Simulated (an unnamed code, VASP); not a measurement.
# AlN: VASP beside the unnamed code

Aim: how closely do two programs agree when they are given the same cell, functional and k mesh? The structure shown comes from an earlier run, which isn't shown and may have moved the atoms alone.

Method: plane waves, with VASP 6.6.1 beside it; LDA, in the unnamed code.

## (1) The starting structure

The structure is hexagonal, space group P6_3mc (No. 186). The conventional cell has a = 3.089 Å, b = 3.089 Å, c = 4.943 Å, α = 90.00°, β = 90.00°, γ = 120.00°. Al has 4 N at 1.88 to 1.89 Å nearest. Nearest to N lie 4 Al at 1.88 to 1.89 Å. Farther neighbours and most contacts between anions are not listed.

## (2) the unnamed code: elastic constants, LDA

The unnamed code runs on its default PAW (the set named soft_2) files.

Elastic constants are differences of stresses under small strains, so they test the stress and the mesh.

input.yaml

```yaml
crystal:
  lattice:
    - [3.0887596164, 0.0, 0.0]
    - [-1.5443798082, 2.674944294, 0.0]
    - [0.0, 0.0, 4.9432151443]
  atoms:
    - { symbol: Al, position: [0.6666666667, 0.3333333333, 6.9925e-06] }
    - { symbol: Al, position: [0.3333333333, 0.6666666667, 0.5000069925] }
    - { symbol: "N", position: [0.6666666667, 0.3333333333, 0.3819930075] }
    - { symbol: "N", position: [0.3333333333, 0.6666666667, 0.8819930075] }
kpoints:
  mp_grid: { grid: [9, 9, 4] }
hamiltonian:
  xc: lda
scf:
  occupations: { method: gaussian, width: 0.02 }
output:
  forces: true
  stress: true
  eigenvalues: true
elastic:
  mode: relaxed_ion
  stencil: two_point
```

Started as:

```console
$ dft run input.yaml --threads 4 --pin off --max-ram 8192MiB --backend cpu --events-out ev --progress --plain --runs-dir out
```

Numbers of over 12 decimals in the logs are rounded to 6 here.

The program printed:

```text
Engine: dft, aarch64-unknown-linux-gnu
Pseudopotentials: kind: paw
Pseudopotential: Al, paw, valence charge 3, recommended cutoff 420 eV (normal), Al.paw
Pseudopotential: N, paw, valence charge 5, recommended cutoff 420 eV (normal), N.paw
Functional definition: SPW92
  exchange = slater_x
  correlation = pw_c
Crystal: 4 atoms, lattice volume = 40.842 Å³
Basis set: ecut = 420 eV, 785 PW (Γ)
Bands: 12, of which v1, the nominal top of the filled ones, is band 8 counted from 1 (7 counted from 0)
Symmetry: 12 space group operations
Space group: P63mc (ITA 186), of the structure as read, at distance tolerance 3.4e-5 Å
k-points: 36 of 324 (time reversal used)
Non-local potential: Al, projectors of the file, l = 0: 2, l = 1: 2, l = 2: 1
Non-local potential: N, projectors of the file, l = 0: 2, l = 1: 2, l = 2: 1
PAW form: soft (Blöchl's): semilocal exchange-correlation on the pseudo side does not see the compensation charge
PAW frozen core: Al, regenerated for the run's functional, and the local potential with it (the file was generated under x = pbe(κ = 0.804, μ = 0.219515), c = pbe(β = 0.066725))
PAW frozen core: N, regenerated for the run's functional, and the local potential with it (the file was generated under x = pbe(κ = 0.804, μ = 0.219515), c = pbe(β = 0.066725))
PAW one-centre angular grid: Al, 110 points (default); XC on 64 Gauss nodes
PAW one-centre angular grid: N, 110 points (default); XC on 64 Gauss nodes
Initial density: superposition of atomic densities (neutral atoms: chi_scale 0, normalization atom), corrected by the library's trained network
Initial wavefunctions: pseudopotential atomic-orbital guess
Functional: x = slater, c = lda
SCF iter   1: F=—  HF=-1779.726979 eV  |F-HF|=—  |Δ(HF+E_count)|=         —  Δρ=9.42e-3  dr2=4.12e-2  ethr=1.77e-3  ⟨swp⟩=6.2  Hψ=2973  notcnv=0
preconditioner: auto → none  [insulator: Δε(μ)=4.339 eV  Ē_g=13.074 eV  σ=0.020 eV  W_gap=1.00  n_scr=2 (ndim 8)  ℏωp=23.2 eV  f_vac=0.000  D(μ)=0.00/eV (n_scr^D=0)  ε∞_Penn≈4.2]
SCF iter   2: F=—  HF=-1779.714721 eV  |F-HF|=—  |Δ(HF+E_count)|=   1.23e-2  Δρ=2.54e-3  dr2=1.44e-3  ethr=2.57e-4  ⟨swp⟩=3.0  Hψ=1046  notcnv=0
SCF iter   3: F=—  HF=-1779.714167 eV  |F-HF|=—  |Δ(HF+E_count)|=   5.54e-4  Δρ=8.61e-4  dr2=1.32e-4  ethr=8.99e-6  ⟨swp⟩=1.6  Hψ=520  notcnv=0
SCF iter   4: F=—  HF=-1779.714109 eV  |F-HF|=—  |Δ(HF+E_count)|=   5.76e-5  Δρ=2.47e-5  dr2=1.11e-7  ethr=8.23e-7  ⟨swp⟩=2.0  Hψ=681  notcnv=0
SCF iter   5: F=—  HF=-1779.714110 eV  |F-HF|=—  |Δ(HF+E_count)|=   1.13e-6  Δρ=5.01e-6  dr2=6.45e-9  ethr=6.92e-10  ⟨swp⟩=2.0  Hψ=719  notcnv=0
SCF iter   6: F=—  HF=-1779.714110 eV  |F-HF|=—  |Δ(HF+E_count)|=   1.89e-9  Δρ=4.83e-7  dr2=4.88e-11  ethr=4.03e-11  ⟨swp⟩=2.0  Hψ=637  notcnv=0
SCF iter   7: F=—  HF=-1779.714110 eV  |F-HF|=—  |Δ(HF+E_count)|=  9.32e-12  Δρ=6.83e-8  dr2=1.21e-12  ethr=3.05e-13 (applied; sched 1.00e-12)  ⟨swp⟩=2.6  Hψ=744  notcnv=0
SCF iter   8: F=-1779.714110 eV  HF=-1779.714110 eV  |F-HF|=4.55e-13  |Δ(HF+E_count)|=  9.09e-13  Δρ=9.33e-9  dr2=1.51e-14  ethr=1.00e-12  ⟨swp⟩=4.2  Hψ=1492  notcnv=0
SCF 1 converged in 8 iterations: F = -1779.714110 eV  dr2 = 1.51e-14
  greatest PAW one-centre occupation: 0.782 electrons in one spin orbital (limit 2), on the N atom at site 3 (counted from 0), in its partial waves of l = 0
Crystal: 4 atoms, lattice volume = 40.760 Å³
Symmetry: 4 space group operations
k-points: 75 of 324 (time reversal used)
Initial density: handed on by an earlier stage of this run
Initial wavefunctions: pseudopotential atomic-orbital guess (no wavefunctions were taken with the density)
iter 1 solved again at ethr=6.02e-6 eV; its pass at ethr=3.10e-3 eV (dr2=9.64e-4 eV) is discarded
SCF iter   1: F=—  HF=-1779.714240 eV  |F-HF|=—  |Δ(HF+E_count)|=         —  Δρ=1.80e-3  dr2=9.83e-4  ethr=6.02e-6  ⟨swp⟩=1.9  Hψ=7863  notcnv=0
preconditioner: auto → none  [insulator: Δε(μ)=4.423 eV  Ē_g=13.153 eV  σ=0.020 eV  W_gap=1.00  n_scr=2 (ndim 8)  ℏωp=23.3 eV  f_vac=0.000  D(μ)=0.00/eV (n_scr^D=0)  ε∞_Penn≈4.1]
[...]
SCF 26 converged in 11 iterations: F = -1779.714038 eV  dr2 = 2.08e-21
relax step   2: F+E_penalty+E_count = -1779.71403801 eV  Δ(F+E_penalty+E_count) = -7.811e-6 eV  max|allowed force component| = 7.721e-5 eV/Å  Δτ_max = 0.0004 Å  (11 SCF iters, accepted)
[...]
SCF 27 converged in 9 iterations: F = -1779.714038 eV  dr2 = 1.64e-21
relax step   3: F+E_penalty+E_count = -1779.71403801 eV  Δ(F+E_penalty+E_count) = -3.729e-10 eV  max|allowed force component| = 2.104e-5 eV/Å  Δτ_max = 0.0000 Å  (9 SCF iters, accepted)
[...]
SCF iter   1: F=—  HF=-1779.714038 eV  |F-HF|=—  |Δ(HF+E_count)|=         —  Δρ=4.12e-11  dr2=3.65e-19  ethr=1.00e-12  ⟨swp⟩=2.4  Hψ=7784  notcnv=0
iter 2 did not close the SCF: its close was put off for the readings that it lacked (scf_convergence_deferred on its scf_iter line)
SCF iter   2: F=-1779.714038 eV  HF=-1779.714038 eV  |F-HF|=0.00e0  |Δ(HF+E_count)|=  6.82e-13  Δρ=2.59e-11  dr2=1.73e-19  ethr=6.25e-16 (applied; sched 1.00e-12)  ⟨swp⟩=1.2  Hψ=1192  notcnv=0
iter 3 did not close the SCF: its close was put off for the readings that it lacked (scf_convergence_deferred on its scf_iter line)
SCF iter   3: F=-1779.714038 eV  HF=-1779.714038 eV  |F-HF|=4.55e-13  |Δ(HF+E_count)|=  4.55e-13  Δρ=1.60e-11  dr2=6.53e-20  ethr=6.25e-16 (applied; sched 1.00e-12)  ⟨swp⟩=1.0  Hψ=1140  notcnv=0
iter 4 did not close the SCF: its close was put off for the readings that it lacked (scf_convergence_deferred on its scf_iter line)
SCF iter   4: F=-1779.714038 eV  HF=-1779.714038 eV  |F-HF|=4.55e-13  |Δ(HF+E_count)|=  2.27e-13  Δρ=1.11e-11  dr2=2.78e-20  ethr=6.25e-16 (applied; sched 1.00e-12)  ⟨swp⟩=1.0  Hψ=1140  notcnv=0
iter 5 did not close the SCF: its close was put off for the readings that it lacked (scf_convergence_deferred on its scf_iter line)
SCF iter   5: F=-1779.714038 eV  HF=-1779.714038 eV  |F-HF|=4.55e-13  |Δ(HF+E_count)|=    0.00e0  Δρ=8.63e-12  dr2=1.66e-20  ethr=6.25e-16 (applied; sched 1.00e-12)  ⟨swp⟩=1.0  Hψ=1140  notcnv=0
SCF iter   6: F=-1779.714038 eV  HF=-1779.714038 eV  |F-HF|=4.55e-13  |Δ(HF+E_count)|=    0.00e0  Δρ=4.18e-12  dr2=3.78e-21  ethr=1.00e-12  ⟨swp⟩=1.0  Hψ=2660  notcnv=0
SCF 28 converged in 6 iterations: F = -1779.714038 eV  dr2 = 3.78e-21
SCF converged after 8 iterations
Free energy (F): -1779.714110 eV
Harris-Foulkes:  -1779.714110 eV  (|F-HF|=4.55e-13)
Internal energy: -1779.714110 eV  (E = F + TS)
E sigma→0 (E₀):  -1779.714110 eV
Fermi energy:    9.310398 eV
--- Per-component energies (eV) ---
  E_band       = 29.474422
  E_kinetic    = 319.541554
  E_local      = -445.257140  (includes V_loc(G=0)·N_el)
  E_nonlocal   = 115.275808
  E_hartree    = 152.624452
  E_xc         = -201.678620
  E_vxc        = -215.784597  (∫ρ·V_xc dr)
  E_paw        = -1124.218930  (= ΣΔE_a)
  E_vpaw       = -49.550291  (= ΣTr[D̂ρ^β])
  E_aug_tail   = 0.000182  (compensation charges beyond the density's cutoff)
  E_ewald      = -596.272938
  E_core_change = 0.271521  (= ΣΔE_core)
  E_smearing   = -0.000000  (= −TS)
  E_closure    = -0.000000  (closes the sum)
  Σ components = -1779.714110   (vs F -1779.714110, Δ=0.00e0)
--- Forces (eV/Å), atoms counted from 1 ---
  atom   1  Al    -0.00000000     0.00000000     0.00003039
  atom   2  Al     0.00000000     0.00000000     0.00003039
  atom   3  N      0.00000000     0.00000000    -0.00002643
  atom   4  N     -0.00000000    -0.00000000    -0.00002643
  max |Σ_I F_I| component: 7.92e-6 eV/Å
--- Stress (GPa, compression-positive) ---
       -0.003106       0.000000      -0.000000
       -0.000000      -0.003106       0.000000
       -0.000000       0.000000      -0.004523
  P = ⅓ Tr σ = -0.0036 GPa (-0.036 kbar)
--- Band table (eV; the first three rows and the last of 36) ---
  k-point 0: bands = [... 4 lower, 6.2153, 6.8739, 6.8739, 7.1021, 11.5187, 13.8384, 17.7587, 18.2128]
  k-point 1: bands = [... 4 lower, 6.3065, 6.3065, 6.7720, 6.7720, 12.4485, 13.9745, 17.4142, 18.1822]
  k-point 2: bands = [... 4 lower, 6.5340, 6.5340, 6.5340, 6.5340, 13.7093, 13.7093, 17.4372, 17.4372]
  k-point 35: bands = [... 4 lower, 3.1180, 3.1180, 6.2953, 6.2953, 14.4630, 14.4630, 14.9360, 14.9360]
--- Elastic constants: 3 strain directions × 2 members + reference (group order 12) ---
  dense FFT box of the reference and of every strained cell: 24×24×36
  strains applied: 11, 33, 23; error gains: componentwise 1.00 (the most a stress slope's error grows in a printed constant), spectral 1.41 (1 for all six strains in a standard setting)
  C = ∂σ_k/∂η_j (tension-positive GPa; Voigt order 11 22 33 23 13 12):
       395.782    143.575    112.142     -0.000      0.000      0.000
       143.575    395.782    112.142      0.000     -0.000     -0.000
       111.902    111.902    368.870     -0.000      0.000     -0.000
        -0.000      0.000     -0.000    115.624     -0.000      0.000
         0.000     -0.000      0.000     -0.000    115.624      0.000
        -0.000      0.000     -0.000      0.000      0.000    126.103
  reference stress σ⁰ (GPa):      0.003      0.003      0.005     -0.000      0.000      0.000
  C* (energy form; C + prestress term) asymmetry max|C*_kj − C*_jk| = 2.388e-1 GPa — a small one proves nothing (zero by symmetry where the batch's group is 432, −43m or m−3m); a large one is finite-difference/SCF noise where every solve meets its electron count
  moduli (Voigt/Reuss/Hill, GPa): K = 210.63/209.71/210.17   G = 124.32/123.68/124.00   E = 310.87   ν = 0.253
  mechanically stable: yes (min eigenvalue of sym C = 115.62 GPa)
  strain η (Voigt 11):  stress-route row diagonal C_11 = 395.78 GPa, energy-path curvature d²(F+E_count+ΔE)/dδ²/Ω₀ = 396.29 GPa
         δ    σ_11 (GPa)             F (eV)   n_scf  n_hpsi   n_pw
    -2.000e-3      -0.7926       -1779.7139231       6   12499    808   relax 4 steps, max|allowed force component| 1.24e-6 eV/Å
     2.000e-3       0.7905       -1779.7138927       6   12531    811   relax 3 steps, max|allowed force component| 3.24e-5 eV/Å
  strain η (Voigt 33):  stress-route row diagonal C_33 = 368.87 GPa, energy-path curvature d²(F+E_count+ΔE)/dδ²/Ω₀ = 367.53 GPa
         δ    σ_33 (GPa)             F (eV)   n_scf  n_hpsi   n_pw
    -2.000e-3      -0.7327       -1779.7139325       6    6008    808   relax 5 steps, max|allowed force component| 3.19e-9 eV/Å
     2.000e-3       0.7428       -1779.7138823       6    6010    811   relax 3 steps, max|allowed force component| 2.06e-6 eV/Å
  strain η (Voigt 23):  stress-route row diagonal C_44 = 115.62 GPa, energy-path curvature d²(F+E_count+ΔE)/dδ²/Ω₀ = 115.72 GPa
         δ    σ_23 (GPa)             F (eV)   n_scf  n_hpsi   n_pw
    -2.000e-3      -0.2312       -1779.7140380       6   15861    809   relax 3 steps, max|allowed force component| 1.51e-5 eV/Å
     2.000e-3       0.2312       -1779.7140380       6   15829    809   relax 3 steps, max|allowed force component| 2.10e-5 eV/Å
```

Run time: 23 s. Hardware: 4 threads of Arm Neoverse V1, shared host; peak memory 0.38 GiB.

The column dr2 measures how far the density is from self-consistency, as an energy; F and HF (Harris–Foulkes) agree once it is small.

(Continued in part 2 of 2.)

[Lines on the potential files, build, host, timing and source positions are cut from VASP's logs without a mark.]

[Logs are printed without paths, hosts, clocks, repeated set-up lines and the standing remarks that a program may print on its own settings, such as how far it seeks lower states.]

[Hosts, paths, dates, database ids (printed as entryN), source tags and the programs' standing remarks are cut or masked in the printed files.]

[VASP runs that did not converge can be left out without a line of their own.]
